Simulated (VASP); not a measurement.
# Mg3Sb2: structure and properties in VASP

How well does LDA reproduce what experiment finds for Mg3Sb2? The cell is relaxed first, and properties follow on it. The steps: full relaxation (LDA), second relaxation, single point with fields (LDA), bands along the symmetry lines (LDA), density of states (LDA), zone-centre phonons (LDA), volume scan with LDA and fit for LDA. The start is a cell from a database of measured crystal structures.

Main program and level: VASP 6.6.1; LDA; plane waves and PAW (Mg, Sb).

**Measured values to reproduce.**

For Mg3Sb2, trigonal CaAl2Si2-type (crushed Bridgman-grown crystals in quartz capillary under Ar, 299 K), “Chemical bonding origin of the unexpected isotropic physical properties in thermoelectric Mg3Sb2 and related materials” (2018, pmc:6226478) gives, by synchrotron powder XRD, Rietveld refinement: lattice constant a 4.56187 ± 3e-05 Å; lattice constant c 7.22944 ± 6e-05 Å.

This is a report of a sequence of runs, with most program output left out.

The database entry behind the starting cell differs from later determinations by our own check (about 0.5 % long), so it need not match the best structure at ambient conditions.

## (1) The structure

Before any relaxation, the start is as follows. It takes space group P-3m1 (No. 164, trigonal). The conventional cell has a = 4.582 Å, b = 4.582 Å, c = 7.244 Å, α = 90.00°, β = 90.00°, γ = 120.00°. Nearest to Mg lie 4 Sb at 2.82 to 2.86 Å. Nearest to Mg lie 6 Sb at 3.15 Å. Nearest to Sb lie 7 Mg at 2.82 to 3.15 Å. Farther neighbours are not listed.

## (2) Full relaxation (LDA)

The start need not lie at this functional's minimum. ISIF = 3 frees volume, shape and positions, and EDIFFG sets the threshold on forces and stress at which the search stops. LDA, the lowest rung, knows the local density alone.

File INCAR:

```
SYSTEM = Mg3Sb2
PREC = Accurate
ENCUT = 400
EDIFF = 1E-06
NELM = 100
ISMEAR = 1
SIGMA = 0.2
LREAL = .FALSE.
ALGO = Normal
GGA = CA
NBANDS = 14
LORBIT = 11
LWAVE = .FALSE.
LCHARG = .FALSE.
KPAR = 4
IBRION = 2
NSW = 60
ISIF = 3
EDIFFG = -0.01
```

File POSCAR:

```
Mg3Sb2
1.0
    4.5820000000      0.0000000000      0.0000000000
   -2.2910000000      3.9681284001      0.0000000000
    0.0000000000      0.0000000000      7.2440000000
Mg Sb
3 2
Direct
    0.3333333333      0.6666666667      0.6300000000
    0.6666666667      0.3333333333      0.3700000000
    0.0000000000      0.0000000000      0.0000000000
    0.3333333333      0.6666666667      0.2350000000
    0.6666666667      0.3333333333      0.7650000000
```

File KPOINTS:

```
Automatic mesh
0
Gamma
6 6 3
0 0 0
```

The projector-augmented-wave data sets are Mg and Sb (LDA family, release 64).

Launch:

```
$ mpirun -np 4 vasp_std
```

Elapsed: 28 s, on 4 MPI ranks of Intel Xeon Platinum 8259CL at 2.50GHz (Skylake/Cascade Lake), shared host; peak memory 0.71 GiB.

The gap is read on the k-mesh alone, so it is an upper bound where the band edges lie off the mesh. The gap is under twice the smearing width, so the edge states are partly filled and the run can't tell a small gap from a semimetal. Methfessel-Paxton smearing is not meant for a cell with a gap. The run keeps the 12 symmetry operations of its start, so it cannot find a distortion of lower symmetry.

Step by step:

```
step  energy less that of the first step (eV)  largest force (eV/Å)  pressure (GPa)  volume (Å³)
   1                                   0.0000                0.3615           -2.00       131.71
   2                                  -0.0554                0.3747            0.06       125.54
   3                                  -0.0562                0.3766            0.37       124.73
   4                                  -0.0694                0.2194            0.20       124.76
   5                                  -0.0760                0.0361            0.01       124.80
   6                                  -0.0760                0.0390           -0.01       124.81
   7                                  -0.0777                0.0126           -0.03       124.78
   8                                  -0.0778                0.0027           -0.04       124.77
```

```csv
"conventional cell, symmetrised",before,after,change
a (Å),4.582,4.499,-1.8 %
b (Å),4.582,4.499,-1.8 %
c (Å),7.244,7.117,-1.8 %
volume (Å³/atom),26.34,24.95,-5.3 %
```

The atoms that moved most (Å, as changes of fractional coordinates times the final cell):

| atom | dx | dy | dz | length |
| --- | --- | --- | --- | --- |
| Sb4 | 0.000 | 0.000 | -0.076 | 0.076 |
| Sb5 | 0.000 | 0.000 | 0.076 | 0.076 |
| Mg2 | 0.000 | 0.000 | -0.016 | 0.016 |
| Mg1 | 0.000 | 0.000 | 0.016 | 0.016 |

The relaxed structure:

```xyz
5
Lattice="4.4993 0.0000 0.0000 -2.2497 3.8965 0.0000 0.0000 0.0000 7.1170" Properties=species:S:1:pos:R:3 pbc="T T T"
Mg    0.0000    2.5977    4.4999
Mg    2.2497    1.2988    2.6171
Mg    0.0000    0.0000    0.0000
Sb    0.0000    2.5977    1.5968
Sb    2.2497    1.2988    5.5202
```

A gap read on the k-mesh alone can miss the band edges.

This step gave:

```
electrons                       : 16
bands                           : 14
irreducible k-points            : 17
symmetry operations             : 12
free energy (TOTEN)             : -17.06 eV
energy at zero smearing         : -17.06 eV
Fermi energy                    : 4.811 eV
pressure                        : -0.04300 GPa
metallic                        : no
valence top at k                : 0, 0, 0
conduction bottom at k          : 0.3333, 0.3333, 0
least direct gap at k           : 0, 0, 0
SCF cycles over all ionic steps : 48
gap on the k-mesh               : 0.1475 eV
least direct gap on the k-mesh  : 1.219 eV
```

It ends with a largest force of 0.003 eV/Å and a pressure of -0.04 GPa. The volume lies -5.3 % from that of the database's start, which holds the thermal and zero-point expansion of its experiment. LDA is known to overbind.

## (3) Second relaxation

A relaxation keeps the plane waves of the cell it began with, so it is repeated from the new cell, on a basis made for it.

INCAR is that of step 2.

File POSCAR:

```
Mg3Sb2
1.0
    4.4993315010      0.0000000000      0.0000000000
   -2.2496657505      3.8965353799      0.0000000000
    0.0000000000      0.0000000000      7.1170229015
Mg Sb
3 2
Direct
    0.3333333333      0.6666666667      0.6322715899
    0.6666666667      0.3333333333      0.3677284101
    0.0000000000      0.0000000000      0.0000000000
    0.3333333333      0.6666666667      0.2243603282
    0.6666666667      0.3333333333      0.7756396718
```

KPOINTS is that of step 2.

Launch:

```
$ mpirun -np 4 vasp_std
```

Elapsed: 6.2 s, on 4 MPI ranks; peak memory 0.67 GiB; 23 s of CPU time.

Little changed from the start: no atom moved by 0.005 Å and no cell edge by 0.1 %.

This step gave:

```
pressure                        : -0.04357 GPa
SCF cycles over all ionic steps : 12
gap on the k-mesh               : 0.1474 eV
```

It ends with a largest force of 0.003 eV/Å and a pressure of -0.04 GPa. The volume moved by under 0.01 %: the run met its threshold at the first step.

## (4) Single point with fields (LDA)

A single point on the relaxed cell gives a clean self-consistent state, with density, ELF and potential written out.

INCAR: that of step 3 with these lines changed.

```diff
@@ -13,7 +13,5 @@
 LWAVE = .FALSE.
-LCHARG = .FALSE.
-KPAR = 4
-IBRION = 2
-NSW = 60
-ISIF = 3
-EDIFFG = -0.01
+LCHARG = .TRUE.
+ISIF = 2
+LELF = .TRUE.
+LVHAR = .TRUE.
```

POSCAR is that of step 3.

KPOINTS is that of step 3.

Launch:

```
$ mpirun -np 4 vasp_std
```

The job ended after 7.4 s (4 MPI ranks; peak memory 0.51 GiB; 27 s of CPU time).

Numbers from this step:

- SCF cycles: 13
- bands: 16
- pressure: -0.04481 GPa

Valence electrons inside each PAW sphere by angular momentum. Sphere charges, by row:

| atom | s (e) | p (e) | d (e) | tot (e) |
| --- | --- | --- | --- | --- |
| Mg1 | 0.192 | 0.147 | 0.026 | 0.365 |
| Mg2 | 0.192 | 0.147 | 0.026 | 0.365 |
| Mg3 | 0.158 | 0.111 | 0.022 | 0.291 |
| Sb4 | 1.128 | 1.456 | 0.014 | 2.597 |
| Sb5 | 1.128 | 1.456 | 0.014 | 2.597 |

Electrostatic potential energy in the ac plane at fractional y = 0.333, with atoms of Mg and Sb within 0.2 Å of it. With pseudopotentials it is smooth inside the atoms' cores, unlike the true potential.

Ten even steps from '0' (-75 eV) to '9' (3 eV), each cell a mean:
```
99999999999999
99999999877899
99999997323689
99999983000279
99999972000169
99999973000169
99999986211589
99999998766899
99999999999999
99999999999999
99999999989999
99999998777899
99999997666789
99999987666789
99999987666789
99999998777899
99999999888999
99999999999999
99999999999999
99999999999999
99999999999999
99999999999999
```
Columns run along a (4.5 Å; values clipped at the 3rd and 97th percentile), rows up along c (7.1 Å). Atoms in or near the plane, at fractional coordinates: Mg at (0.67, 0.37), Sb at (0.67, 0.78).

Valence density in the ac plane at fractional y = 0.333, with atoms of Mg and Sb within 0.2 Å of it. It is the smooth field of the valence electrons, not physical close to the nuclei.

Ten even steps from '_' (-0.31 e/Å³) to '@' (0.39 e/Å³), each cell a mean:
```
++++++++++++****######****++
++++++++++**##%%@@@@@@%%##**
**++++++++**%%@@@@@@@@@@%%##
**++++++**##@@@@**==++@@@@%%
**++++++**##@@@@==__::%%@@%%
**++++++**##@@@@++::==%%@@%%
**++++++**##%%@@@@%%%%@@@@##
**++++++++**##@@@@@@@@@@%%**
++++++++++****##%%%%%%##****
++++++++++++****######****++
++++++++++++++**********++++
++++++++++++++++++++++++++++
++++++++++++++++++==++++++++
**********++++++======++++++
**************++++====++++**
**########****++++++++++****
##########****++++++++++****
##########**++++++++++++++**
**######****++++++++++++++**
**********++++++++==++++++++
++******++++++++++++++++++++
++++++++++++++++++++++++++++
```
Columns run along a (4.5 Å), rows up along c (7.1 Å). Atoms in or near the plane, at fractional coordinates: Mg at (0.67, 0.37), Sb at (0.67, 0.78).

ELF in the ac plane at fractional y = 0.333, with atoms of Mg and Sb within 0.2 Å of it. It is the smooth field of the valence electrons, not physical close to the nuclei.

Values, 22 rows by 14 columns, each cell a mean:
```
0.26 0.21 0.19 0.20 0.25 0.35 0.50 0.63 0.71 0.73 0.72 0.66 0.54 0.39
0.41 0.24 0.18 0.22 0.36 0.56 0.73 0.80 0.82 0.83 0.83 0.81 0.75 0.63
0.56 0.32 0.20 0.27 0.49 0.72 0.82 0.84 0.82 0.79 0.81 0.84 0.83 0.77
0.64 0.38 0.22 0.32 0.57 0.78 0.84 0.81 0.70 0.62 0.67 0.79 0.83 0.81
0.67 0.41 0.24 0.35 0.60 0.79 0.83 0.77 0.60 0.47 0.55 0.74 0.82 0.81
0.67 0.42 0.25 0.36 0.61 0.78 0.82 0.77 0.63 0.52 0.58 0.74 0.81 0.80
0.63 0.39 0.23 0.33 0.58 0.75 0.80 0.79 0.73 0.68 0.71 0.77 0.80 0.78
0.56 0.33 0.20 0.28 0.50 0.69 0.77 0.79 0.78 0.77 0.78 0.79 0.77 0.72
0.42 0.25 0.15 0.21 0.37 0.56 0.68 0.75 0.79 0.80 0.79 0.76 0.70 0.61
0.30 0.20 0.15 0.18 0.27 0.41 0.56 0.67 0.75 0.78 0.76 0.70 0.59 0.46
0.25 0.21 0.19 0.20 0.24 0.31 0.42 0.53 0.65 0.69 0.67 0.57 0.44 0.34
0.30 0.30 0.31 0.30 0.30 0.30 0.30 0.29 0.29 0.33 0.30 0.28 0.30 0.30
0.42 0.43 0.44 0.43 0.42 0.40 0.30 0.15 0.05 0.04 0.04 0.10 0.26 0.37
0.56 0.56 0.56 0.56 0.56 0.54 0.41 0.18 0.02 0.00 0.01 0.10 0.35 0.52
0.66 0.66 0.65 0.66 0.66 0.65 0.55 0.31 0.06 0.01 0.02 0.21 0.50 0.64
0.71 0.72 0.72 0.72 0.71 0.69 0.59 0.39 0.12 0.03 0.07 0.30 0.56 0.67
0.74 0.76 0.77 0.77 0.74 0.68 0.57 0.40 0.19 0.10 0.14 0.33 0.53 0.66
0.73 0.79 0.81 0.80 0.75 0.64 0.48 0.31 0.16 0.11 0.13 0.25 0.43 0.60
0.70 0.79 0.82 0.80 0.72 0.57 0.36 0.20 0.10 0.07 0.09 0.16 0.31 0.50
0.58 0.72 0.78 0.74 0.62 0.42 0.22 0.11 0.06 0.05 0.06 0.09 0.18 0.34
0.38 0.54 0.62 0.57 0.43 0.26 0.15 0.12 0.11 0.12 0.12 0.11 0.14 0.21
0.24 0.31 0.37 0.34 0.26 0.21 0.22 0.27 0.34 0.38 0.36 0.29 0.23 0.20
```
Columns run along a (4.5 Å), rows up along c (7.1 Å). Atoms in or near the plane, at fractional coordinates: Mg at (0.67, 0.37), Sb at (0.67, 0.78).

In this run the pressure is -0.04 GPa, small enough to go on.

## (5) Bands along the symmetry lines (LDA)

Levels along the symmetry lines show where the bands peak and cross; KPOINTS_OPT computes them in the converged potential.

File INCAR:

```
SYSTEM = Mg3Sb2
PREC = Accurate
ENCUT = 400
EDIFF = 1E-06
NELM = 100
ISMEAR = 1
SIGMA = 0.2
LREAL = .FALSE.
ALGO = Normal
GGA = CA
NBANDS = 23
LORBIT = 11
LWAVE = .FALSE.
LCHARG = .FALSE.
KPAR = 4
```

POSCAR is that of step 4.

KPOINTS is that of step 4.

File KPOINTS_OPT:

```
Line mode
16
Line-mode
Reciprocal
  0.00000000   0.00000000   0.00000000 GAMMA
  0.50000000   0.00000000   0.00000000 M

  0.50000000   0.00000000   0.00000000 M
  0.33333333   0.33333333   0.00000000 K

  0.33333333   0.33333333   0.00000000 K
  0.00000000   0.00000000   0.00000000 GAMMA

  0.00000000   0.00000000   0.00000000 GAMMA
  0.00000000   0.00000000   0.50000000 A

  0.00000000   0.00000000   0.50000000 A
  0.50000000   0.00000000   0.50000000 L

  0.50000000   0.00000000   0.50000000 L
  0.33333333   0.33333333   0.50000000 H

  0.33333333   0.33333333   0.50000000 H
  0.00000000   0.00000000   0.50000000 A

  0.50000000   0.00000000   0.50000000 L
  0.50000000   0.00000000   0.00000000 M

  0.33333333   0.33333333   0.00000000 K
  0.33333333   0.33333333   0.50000000 H
```

Launch:

```
$ mpirun -np 4 vasp_std
```

Wall time 41 s (4 MPI ranks); peak memory 0.8 GiB; 2.7 min of CPU time.

Spin-orbit coupling is off here; with elements this heavy it splits and shifts levels by tenths of an eV or more.

This step gave:

```yaml
scf_cycles: 12
bands: 23
pressure: -0.04226 GPa
least_gap_on_mesh_and_path: 0.1474 eV
least_direct_gap_on_mesh_and_path: 1.219 eV
```

The electronic bands at the labelled points (eV, zero at the valence-band top; v1 is the highest filled band, c1 the lowest empty one):

```
          point     v4     v3     v2     v1    c1    c2    c3    c4
              Γ  -1.17  -0.43  -0.43   0.00  1.22  1.23  3.04  3.04
0.47 of the way  -2.41  -1.91  -0.64  -0.59  1.17  2.37  2.80  3.26
              M  -3.43  -2.44  -2.34  -0.95  0.30  1.98  2.10  2.77
0.53 of the way  -3.36  -3.23  -2.35  -1.98  0.64  2.10  3.46  3.94
              K  -3.77  -2.72  -2.72  -2.67  0.15  4.19  4.30  4.30
0.47 of the way  -3.51  -2.20  -1.38  -1.06  1.47  2.63  2.64  3.43
              Γ  -1.17  -0.43  -0.43   0.00  1.22  1.23  3.04  3.04
0.47 of the way  -1.08  -1.08  -0.53  -0.53  1.37  1.97  2.82  2.82
              A  -0.82  -0.82  -0.80  -0.80  1.77  1.93  2.68  2.68
0.53 of the way  -2.10  -1.89  -1.59  -1.36  0.87  1.77  3.13  3.36
              L  -1.99  -1.76  -1.72  -1.64  0.44  1.24  1.70  2.10
0.53 of the way  -3.35  -2.89  -1.22  -1.18  1.32  1.51  2.66  2.98
              H  -4.23  -3.52  -1.05  -1.05  1.75  1.75  2.46  2.60
0.53 of the way  -2.20  -2.08  -1.66  -1.65  1.72  2.54  2.88  3.49
              A  -0.82  -0.82  -0.80  -0.80  1.77  1.93  2.68  2.68
      jump to L  -1.99  -1.76  -1.72  -1.64  0.44  1.24  1.70  2.10
0.53 of the way  -2.88  -2.31  -1.70  -1.23  0.26  1.14  2.69  3.32
              M  -3.43  -2.44  -2.34  -0.95  0.30  1.98  2.10  2.77
      jump to K  -3.77  -2.72  -2.72  -2.67  0.15  4.19  4.30  4.30
0.53 of the way  -4.28  -3.12  -1.80  -1.80  1.00  2.79  2.79  4.00
              H  -4.23  -3.52  -1.05  -1.05  1.75  1.75  2.46  2.60
```

Of the projections kept (Mg, Sb), the largest for each band there; the rest of the weight can lie on other orbitals:

```csv
point,v4,v3,v2,v1,c1,c2,c3,c4
Γ,Sb 0.88,Sb 0.91,Sb 0.91,Sb 0.93,Sb 0.68,Mg 0.50,Mg 0.61,Mg 0.61
M,Sb 0.72,Sb 0.82,Sb 0.66,Sb 0.89,Mg 0.66,Sb 0.53,Sb 0.67,Mg 0.67
K,Sb 0.67,Sb 0.74,Sb 0.74,Sb 0.82,Mg 0.83,Sb 0.70,Sb 0.65,Sb 0.65
Γ,Sb 0.88,Sb 0.91,Sb 0.91,Sb 0.93,Sb 0.68,Mg 0.50,Mg 0.61,Mg 0.61
A,Sb 0.87,Sb 0.87,Sb 0.93,Sb 0.93,Sb 0.61,Mg 0.50,Mg 0.68,Mg 0.68
L,Sb 0.85,Sb 0.79,Sb 0.82,Sb 0.87,Mg 0.63,Sb 0.60,Mg 0.76,Mg 0.51
```

The path finds the gap of the mesh within 0.02 eV, so the mesh comes close to both band edges.

## (6) Density of states (LDA)

A density of states needs more k-points than a total energy; ISMEAR = -5 takes tetrahedra, and LORBIT projects the states on the PAW spheres. The mesh is finer than in the run before.

INCAR: that of step 5 with these lines changed.

```diff
@@ -5,3 +5,3 @@
 NELM = 100
-ISMEAR = 1
+ISMEAR = -5
 SIGMA = 0.2
@@ -15 +15,2 @@
 KPAR = 4
+NEDOS = 2001
```

POSCAR is that of step 5.

File KPOINTS:

```
Automatic mesh
0
Gamma
9 9 5
0 0 0
```

Launch:

```
$ mpirun -np 4 vasp_std
```

Wall time 23 s (4 MPI ranks); peak memory 0.88 GiB; 88 s of CPU time.

Numbers from this step:

```
irreducible k-points           : 50
free energy (TOTEN)            : -17.09 eV
Fermi energy                   : 4.763 eV
pressure                       : -0.03007 GPa
gap on the k-mesh              : 0.1536 eV
least direct gap on the k-mesh : 1.222 eV
```

The density of states has structure finer than the step of the table below, so its rows give means over 1 eV, whole bins alone (the curve runs from -12.0 to 4.30 eV). Peaks (eV: height): total -9.0: 6.62, -1.1: 4.97, 2.8: 4.75, 3.2: 4.54; Sb p -4.6: 0.718, -1.1: 1.59, 3.8: 0.348; Mg s -4.6: 0.339, 0.8: 0.255, 2.3: 0.242, 2.8: 0.269; Mg p -1.1: 0.179, 2.8: 0.279, 3.2: 0.354, 3.8: 0.275; Sb s -9.0: 3.72.

States under -12.0 eV and over 4.3 eV are left out. Table of density of states by energy, zero at the valence-band top; means over each step; values in states/eV/cell:

| energy (eV) | total | Sb p | Mg s | Mg p | Sb s | Sb d |
| --- | --- | --- | --- | --- | --- | --- |
| -11 | 0.0237 | 2.0e-5 | 0.00103 | 2.5e-5 | 0.0100 | 0 |
| -10 | 1.35 | 0.00418 | 0.0376 | 0.00900 | 0.633 | 5.0e-7 |
| -9 | 2.62 | 0.00651 | 0.0250 | 0.0287 | 1.41 | 2.1e-4 |
| -8 | 0 | 0 | 0 | 0 | 0 | 0 |
| -7 | 0 | 0 | 0 | 0 | 0 | 0 |
| -6 | 0 | 0 | 0 | 0 | 0 | 0 |
| -5 | 1.43 | 0.248 | 0.125 | 0.0203 | 0.0212 | 0.00111 |
| -4 | 2.34 | 0.431 | 0.166 | 0.0472 | 0.0776 | 0.00312 |
| -3 | 2.35 | 0.509 | 0.103 | 0.0794 | 0.0562 | 0.00623 |
| -2 | 3.09 | 0.811 | 0.0631 | 0.125 | 0.0363 | 0.0102 |
| -1 | 2.66 | 0.854 | 0.0226 | 0.0918 | 0.0206 | 0.00722 |
| 0 | 0.231 | 0.0479 | 0.0203 | 0.00544 | 0.00433 | 0.00400 |
| 1 | 1.56 | 0.0881 | 0.206 | 0.0596 | 0.0447 | 0.0521 |
| 2 | 2.65 | 0.149 | 0.189 | 0.127 | 0.122 | 0.0962 |
| 3 | 3.44 | 0.246 | 0.165 | 0.230 | 0.0851 | 0.162 |

The gap on this mesh is 0.15 eV. In the top eV of the valence band the largest shares in the PAW spheres are Sb p 35 %. The rest lies in smaller channels or between the spheres.

## (7) Zone-centre phonons (LDA)

Zone-centre modes test whether the atoms sit at a minimum within this cell. IBRION = 8 takes the force constants from linear response, which needs tightly converged orbitals.

File INCAR:

```
SYSTEM = Mg3Sb2
PREC = Accurate
ENCUT = 400
EDIFF = 1E-08
NELM = 100
ISMEAR = 1
SIGMA = 0.2
LREAL = .FALSE.
ALGO = Normal
GGA = CA
NBANDS = 14
LORBIT = 11
LWAVE = .FALSE.
LCHARG = .FALSE.
KPAR = 4
IBRION = 8
ISIF = 2
```

POSCAR is that of step 6.

File KPOINTS:

```
Automatic mesh
0
Gamma
8 8 5
0 0 0
```

Launch:

```
$ mpirun -np 4 vasp_std
```

Wall time 4.2 min (4 MPI ranks); peak memory 2.5 GiB.

Energies printed during the response cycles are not total energies of the cell.

This step gave:

| Quantity | Value |
| --- | --- |
| bands | 14 |
| irreducible k-points | 40 |
| pressure of the cell | -0.02987 GPa |
| largest force of the cell | 0.008613 eV/Å |
| Fermi energy | 4.855 eV |
| conduction bottom at k | 0, 0.375, 0.4 |
| gap on the k-mesh | 0.2025 eV |

Transverse limit, no LO-TO splitting. The modes at Γ (shares of kinetic energy by element, %):

```csv
mode,frequency (cm⁻¹),symmetry,Mg %,Sb %
1,0.0,acoustic,23,77
2,0.0,acoustic,23,77
3,0.0,acoustic,23,77
4,76.2,Eg,9,91
5,76.2,Eg,9,91
6,119.4,A1g,2,98
7,136.3,Eu,93,7
8,136.3,Eu,93,7
9,152.7,A2u,80,20
10,222.0,A1g,98,2
11,227.6,Eu,84,16
12,227.6,Eu,84,16
13,247.5,Eg,91,9
14,247.5,Eg,91,9
15,251.3,A2u,97,3
```

Displacements in mode 5 (76.2 cm⁻¹), the largest set to 1:
```
Mg1 -0.69  0.00  0.00
Mg2  0.69  0.00  0.00
Mg3  0.00  0.00  0.00
Sb4  1.00  0.00  0.00
Sb5 -1.00  0.00  0.00
```

Displacements in mode 14 (247.5 cm⁻¹), the largest set to 1:
```
Mg1 -1.00  0.00  0.00
Mg2  1.00  0.00  0.00
Mg3  0.00  0.00  0.00
Sb4 -0.14  0.00  0.00
Sb5  0.14  0.00  0.00
```

The three acoustic modes come out at zero, and all others are real. By the characters of their eigenvectors the optical modes sort into (cm⁻¹) Raman active: Eg 76, A1g 119, A1g 222, Eg 247; infrared active: Eu 136, A2u 153, Eu 228, A2u 251. With a centre of inversion no mode is active in both.

## (8) Volume scan with LDA, volume scale 0.94

An equation of state needs energies on both sides of the minimum, all on one mesh and cutoff.

INCAR: that of step 7 with these lines changed.

```diff
@@ -3,3 +3,3 @@
 ENCUT = 400
-EDIFF = 1E-08
+EDIFF = 1E-06
 NELM = 100
@@ -15,3 +15,2 @@
 KPAR = 4
-IBRION = 8
 ISIF = 2
```

POSCAR: that of step 7 with these lines changed.

```diff
@@ -2,5 +2,5 @@
 1.0
-    4.4993315010      0.0000000000      0.0000000000
-   -2.2496657505      3.8965353799      0.0000000000
-    0.0000000000      0.0000000000      7.1170229015
+    4.4074826369      0.0000000000      0.0000000000
+   -2.2037413184      3.8169919303      0.0000000000
+    0.0000000000      0.0000000000      6.9717367697
 Mg Sb
```

File KPOINTS:

```
Automatic mesh
0
Gamma
6 6 3
0 0 0
```

Launch:

```
$ mpirun -np 4 vasp_std
```

It took 7.6 s on 4 MPI ranks; peak memory 0.66 GiB.

The scan keeps the cell's shape and the fractional positions fixed.

This step gave:

```
irreducible k-points           : 17
free energy (TOTEN)            : -16.98 eV
energy at zero smearing        : -16.99 eV
Fermi energy                   : 5.371 eV
pressure                       : 3.511 GPa
conduction bottom at k         : 0.3333, 0.3333, 0
least direct gap at k          : 0.5, 0, 0
gap on the k-mesh              : 0.06070 eV
least direct gap on the k-mesh : 1.316 eV
```

Force by atom:

```csv
atom,x (eV/Å),y (eV/Å),z (eV/Å),size
Mg1,0.000,0.000,-0.027,0.027
Mg2,0.000,0.000,0.027,0.027
Mg3,0.000,0.000,0.000,0.000
Sb4,0.000,0.000,-0.156,0.156
Sb5,0.000,0.000,0.156,0.156
```

The pressure here is 3.51 GPa.

[end of part 1 of 2]

[Lines on the potential files, build, host, timing and source positions are cut from VASP's logs without a mark.]

[Logs are printed without paths, hosts, clocks, repeated set-up lines and the standing remarks that a program may print on its own settings, such as how far it seeks lower states.]

[Hosts, paths, dates, database ids (printed as entryN), source tags and the programs' standing remarks are cut or masked in the printed files.]

[A measured line is paired with the nearest computed mode of its activity, which favours agreement.]

[In band tables of VASP the shares of atoms and orbitals are scaled to a sum of 1 inside the atoms' spheres.]
